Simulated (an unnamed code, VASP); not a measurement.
**Cross-check of TaNbAg2O6 between VASP and the unnamed code**

One calculation is typed for both programs; each brings its own data sets. How far apart do they land? The cell is taken from a series of runs on this material, whose earlier steps may have relaxed, scaled, displaced or heated it; both programs get it as it stands.

Program: the unnamed code. Level of theory: plane waves, with VASP 6.6.1 beside it; LDA. Results are calculated unless marked as measured.

In doubt: one-shot GW on d or f shells is unsure, so the values of those runs are not to be relied on.

### Step 1. The structure

Symmetry: P4/mmm, No. 123, tetragonal system. The conventional cell has a = 4.009 Å, b = 4.009 Å, c = 8.022 Å, α = 90.00°, β = 90.00°, γ = 90.00°. Nearest to Ta lie 6 O at 1.99 to 2.00 Å. Nearest to Nb lie 6 O at 2.00 to 2.02 Å. Nearest to Ag lie 12 O at 2.83 to 2.84 Å. O has 2 Nb at 2.00 Å nearest. O has 2 Ta at 2.00 Å nearest. Nearest to O lie 1 Ta at 1.99 Å and 1 Nb at 2.02 Å. Farther neighbours and most contacts between anions are not listed.

### Step 2. The unnamed code: G0W0 gap, LDA

The unnamed code runs on its default PAW (the set named soft_2) files.

Quasiparticle shifts depend on high empty states and on the cores, so they are the hardest test of two PAW sets.

input.yaml

```yaml
crystal:
  lattice:
    - [4.008597, 0.0, 0.0]
    - [0.0, 4.008597, 0.0]
    - [0.0, 0.0, 8.022233]
  atoms:
    - { symbol: Ta, position: [0.5, 0.5, 0.5] }
    - { symbol: Nb, position: [0.5, 0.5, 0.0] }
    - { symbol: Ag, position: [0.0, 0.0, 0.75] }
    - { symbol: Ag, position: [0.0, 0.0, 0.25] }
    - { symbol: O, position: [0.5, 0.0, 0.0] }
    - { symbol: O, position: [0.5, 0.0, 0.5] }
    - { symbol: O, position: [0.5, 0.5, 0.748523] }
    - { symbol: O, position: [0.5, 0.5, 0.251477] }
    - { symbol: O, position: [0.0, 0.5, 0.0] }
    - { symbol: O, position: [0.0, 0.5, 0.5] }
kpoints:
  mp_grid: { grid: [2, 2, 1] }
hamiltonian:
  xc: lda
scf:
  occupations: { method: fixed }
gw:
  n_empty_bands: 85
  ecut_chi: 114.29
  qp_bands: [v2, c2]
  qp_kpoints: [[0.5, 0.0, 0.0], [0.0, 0.0, 0.0]]
  screening: { model: contour_deformation }
```

On the command line:

```console
dft run input.yaml --threads 4 --pin off --max-ram 5529MiB --backend cpu --events-out ev --progress --plain --runs-dir out
```

Numbers of over 12 decimals in the logs are rounded to 6 here.

The program printed:

```text
Engine: dft, aarch64-unknown-linux-gnu
Pseudopotentials: kind: paw
Pseudopotential: Ta, paw, valence charge 13, recommended cutoff 420 eV (normal), Ta.paw
Pseudopotential: Nb, paw, valence charge 13, recommended cutoff 420 eV (normal), Nb.paw
Pseudopotential: Ag, paw, valence charge 19, recommended cutoff 420 eV (normal), Ag.paw
Pseudopotential: O, paw, valence charge 6, recommended cutoff 420 eV (normal), O.paw
Functional definition: SPW92
  exchange = slater_x
  correlation = pw_c
Crystal: 10 atoms, lattice volume = 128.908 Å³
Basis set: ecut = 420 eV, 2475 PW (Γ)
Bands: 60, of which v1, the nominal top of the filled ones, is band 50 counted from 1 (49 counted from 0)
Symmetry: 16 space group operations
Space group: P4/mmm (ITA 123), of the structure as read, at distance tolerance 5.1e-5 Å
k-points: 3 of 4
Non-local potential: Ta, projectors of the file, l = 0: 3, l = 1: 2, l = 2: 2, l = 3: 1
Non-local potential: Nb, projectors of the file, l = 0: 3, l = 1: 2, l = 2: 2, l = 3: 1
Non-local potential: Ag, projectors of the file, l = 0: 3, l = 1: 2, l = 2: 2, l = 3: 1
Non-local potential: O, projectors of the file, l = 0: 2, l = 1: 2, l = 2: 1
PAW form: soft (Blöchl's): semilocal exchange-correlation on the pseudo side does not see the compensation charge
PAW frozen core: Ta, regenerated for the run's functional, and the local potential with it (the file was generated under x = pbe(κ = 0.804, μ = 0.219515), c = pbe(β = 0.066725))
PAW frozen core: Nb, regenerated for the run's functional, and the local potential with it (the file was generated under x = pbe(κ = 0.804, μ = 0.219515), c = pbe(β = 0.066725))
PAW frozen core: Ag, regenerated for the run's functional, and the local potential with it (the file was generated under x = pbe(κ = 0.804, μ = 0.219515), c = pbe(β = 0.066725))
PAW frozen core: O, regenerated for the run's functional, and the local potential with it (the file was generated under x = pbe(κ = 0.804, μ = 0.219515), c = pbe(β = 0.066725))
PAW one-centre angular grid: Ta, 590 points (default); XC on 64 Gauss nodes
PAW one-centre angular grid: Nb, 590 points (default); XC on 64 Gauss nodes
PAW one-centre angular grid: Ag, 590 points (default); XC on 64 Gauss nodes
PAW one-centre angular grid: O, 110 points (default); XC on 64 Gauss nodes
Initial density: superposition of atomic densities (neutral atoms: chi_scale 0, normalization atom), corrected by the library's trained network
Initial wavefunctions: pseudopotential atomic-orbital guess
Functional: x = slater, c = lda
SCF iter   1: F=—  HF=-32374.484081 eV  |F-HF|=—  |Δ(HF+E_count)|=         —  Δρ=1.27e-2  dr2=1.63e-1  ethr=1.77e-3  ⟨swp⟩=4.0  Hψ=575  notcnv=0  defer=13
preconditioner: auto → Resta (q_TF=auto, 2.615 Å⁻¹)  ε∞=9.8  [insulator: Δε(μ)=1.162 eV  Ē_g=9.080 eV  n_scr=38 (ndim 8)  ℏωp=27.0 eV  f_vac=0.006  ε∞_Penn≈9.8]
SCF iter   2: F=—  HF=-32374.439707 eV  |F-HF|=—  |Δ(HF+E_count)|=   4.44e-2  Δρ=5.75e-3  dr2=3.24e-2  ethr=1.63e-4  ⟨swp⟩=2.0  Hψ=277  notcnv=0  defer=23
SCF iter   3: F=—  HF=-32374.428302 eV  |F-HF|=—  |Δ(HF+E_count)|=   1.14e-2  Δρ=1.90e-3  dr2=4.47e-3  ethr=3.24e-5  ⟨swp⟩=2.0  Hψ=261  notcnv=0  defer=23
SCF iter   4: F=—  HF=-32374.427053 eV  |F-HF|=—  |Δ(HF+E_count)|=   1.25e-3  Δρ=7.02e-4  dr2=6.02e-4  ethr=4.47e-6  ⟨swp⟩=2.0  Hψ=278  notcnv=0  defer=23
SCF iter   5: F=—  HF=-32374.426954 eV  |F-HF|=—  |Δ(HF+E_count)|=   9.85e-5  Δρ=2.87e-4  dr2=8.29e-5  ethr=6.02e-7  ⟨swp⟩=2.0  Hψ=275  notcnv=0  defer=12
SCF iter   6: F=—  HF=-32374.426948 eV  |F-HF|=—  |Δ(HF+E_count)|=   6.16e-6  Δρ=7.65e-5  dr2=8.26e-6  ethr=8.29e-8  ⟨swp⟩=2.3  Hψ=272  notcnv=0  defer=9
SCF iter   7: F=—  HF=-32374.426949 eV  |F-HF|=—  |Δ(HF+E_count)|=   7.36e-7  Δρ=5.42e-5  dr2=3.06e-6  ethr=8.26e-9  ⟨swp⟩=2.0  Hψ=272  notcnv=0  defer=9
SCF iter   8: F=—  HF=-32374.426948 eV  |F-HF|=—  |Δ(HF+E_count)|=   5.01e-7  Δρ=1.29e-5  dr2=1.45e-7  ethr=3.06e-9  ⟨swp⟩=2.0  Hψ=272  notcnv=0  defer=9
SCF iter   9: F=-32374.426948 eV  HF=-32374.426948 eV  |F-HF|=1.86e-8  |Δ(HF+E_count)|=   2.70e-8  Δρ=4.83e-6  dr2=2.43e-8  ethr=1.00e-10  ⟨swp⟩=9.0  Hψ=490  notcnv=0
SCF 1 converged in 9 iterations: F = -32374.426948 eV  dr2 = 2.43e-8
  greatest PAW one-centre occupation: 1.002 electrons in one spin orbital (limit 2), on the Ag atom at site 3 (counted from 0), in its partial waves of l = 0
NSCF: frozen V_eff on 3 k-points
G₀W₀ screening: q 1/3
[... further progress lines ...]
NSCF: frozen V_eff on 1 k-points
NSCF: frozen V_eff on 1 k-points
[...]
SCF converged after 9 iterations
Free energy (F): -32374.426948 eV
Harris-Foulkes:  -32374.426948 eV  (|F-HF|=1.86e-8)
Internal energy: -32374.426948 eV  (E = F + TS)
E sigma→0 (E₀):  -32374.426948 eV
Fermi energy:    10.014914 eV
--- Per-component energies (eV) ---
  E_band       = -964.056336
  E_kinetic    = 2847.334316
  E_local      = -8585.517869  (includes V_loc(G=0)·N_el)
  E_nonlocal   = 618.276427
  E_hartree    = 3435.076058
  E_xc         = -1181.671489
  E_vxc        = -1429.639450  (∫ρ·V_xc dr)
  E_paw        = -19542.656812  (= ΣΔE_a)
  E_vpaw       = -1284.675968  (= ΣTr[D̂ρ^β])
  E_aug_tail   = 0.015484  (compensation charges beyond the density's cutoff)
  E_ewald      = -9967.998804
  E_core_change = 2.715741  (= ΣΔE_core)
  E_smearing   = -0.000000  (= −TS)
  E_closure    = 0.000000  (closes the sum)
  Σ components = -32374.426948   (vs F -32374.426948, Δ=0.00e0)
--- Band table (eV) ---
  k-point 0: bands = [... 46 lower, 8.9317, 9.7132, 9.7745, 9.7745, 11.0554, 11.4178, 11.4270, 11.4270, ... 6 higher]
  k-point 1: bands = [... 46 lower, 9.7161, 9.7746, 9.7800, 10.0149, 11.2683, 13.5840, 13.7858, 14.0672, ... 6 higher]
  k-point 2: bands = [... 46 lower, 9.7162, 9.7189, 9.7189, 10.0136, 13.0534, 13.8312, 13.8312, 14.4383, ... 6 higher]
--- G₀W₀: contour deformation, 7 samples at zero and on the imaginary axis and 1 off it, 4 q-points, 85 empty bands' worth ---
  eigenvalues of the whole cell's RPA ε∞ on this k-mesh (on a slab, of 1 + 4πα/V) = 20.2305, 20.8797, 20.8797; static W/v taken at q = 0 is 0.048396
  bands read: the sum over 135 bands ends inside a degenerate multiplet in 1 slot, whose members it reads at an even weight; the widest, k=2: bands 135 to 136 (counted from 1) at 1/2 each
  `?` marks the rows in doubt; gw_qp.tsv's column doubts and the gw_qp event give each row's grounds
    ik  band        ε_KS         Σx   Σc(E_QP)       V_xc       Z   E_QP_lin       E_QP  E_QP is
     0    49      9.7745   -31.2860     5.7788   -25.7294  0.6965     9.9950     9.9968  root
     0    50      9.7745   -31.2860     5.7788   -25.7294  0.6965     9.9950     9.9968  root
     0    51     11.0554   -13.0129    -5.0265   -19.3620  0.7337    12.4677    12.3780  root ?
     0    52     11.4178    -7.9052    -4.4907   -13.3779  0.7709    12.4415    12.3998  root
     1    49      9.7800   -31.2796     5.7821   -25.7288  0.6958    10.0094    10.0113  root
     1    50     10.0149   -27.9011     5.3956   -22.9922  0.6964    10.4949    10.5017  root
     1    51     11.2683   -12.5375    -5.0329   -18.8953  0.7398    12.6843    12.5932  root
     1    52     13.5840   -15.2542    -5.0641   -21.7274  0.7291    15.1594    14.9931  root ?
```

Wall time 7.2 s (4 threads of Arm Neoverse N1, shared host); peak memory 0.53 GiB.

In the SCF lines HF is the Harris–Foulkes energy and dr2 the Hartree energy of the density residual, in eV; the loop may stop once dr2 is under the threshold and the program's other checks hold. Hψ counts applications of the Hamiltonian.

(Continued in part 2 of 2.)

[Lines on the potential files, build, host, timing and source positions are cut from VASP's logs without a mark.]

[Logs are printed without paths, hosts, clocks, repeated set-up lines and the standing remarks that a program may print on its own settings, such as how far it seeks lower states.]

[Hosts, paths, dates, database ids (printed as entryN), source tags and the programs' standing remarks are cut or masked in the printed files.]

[VASP runs that did not converge can be left out without a line of their own.]
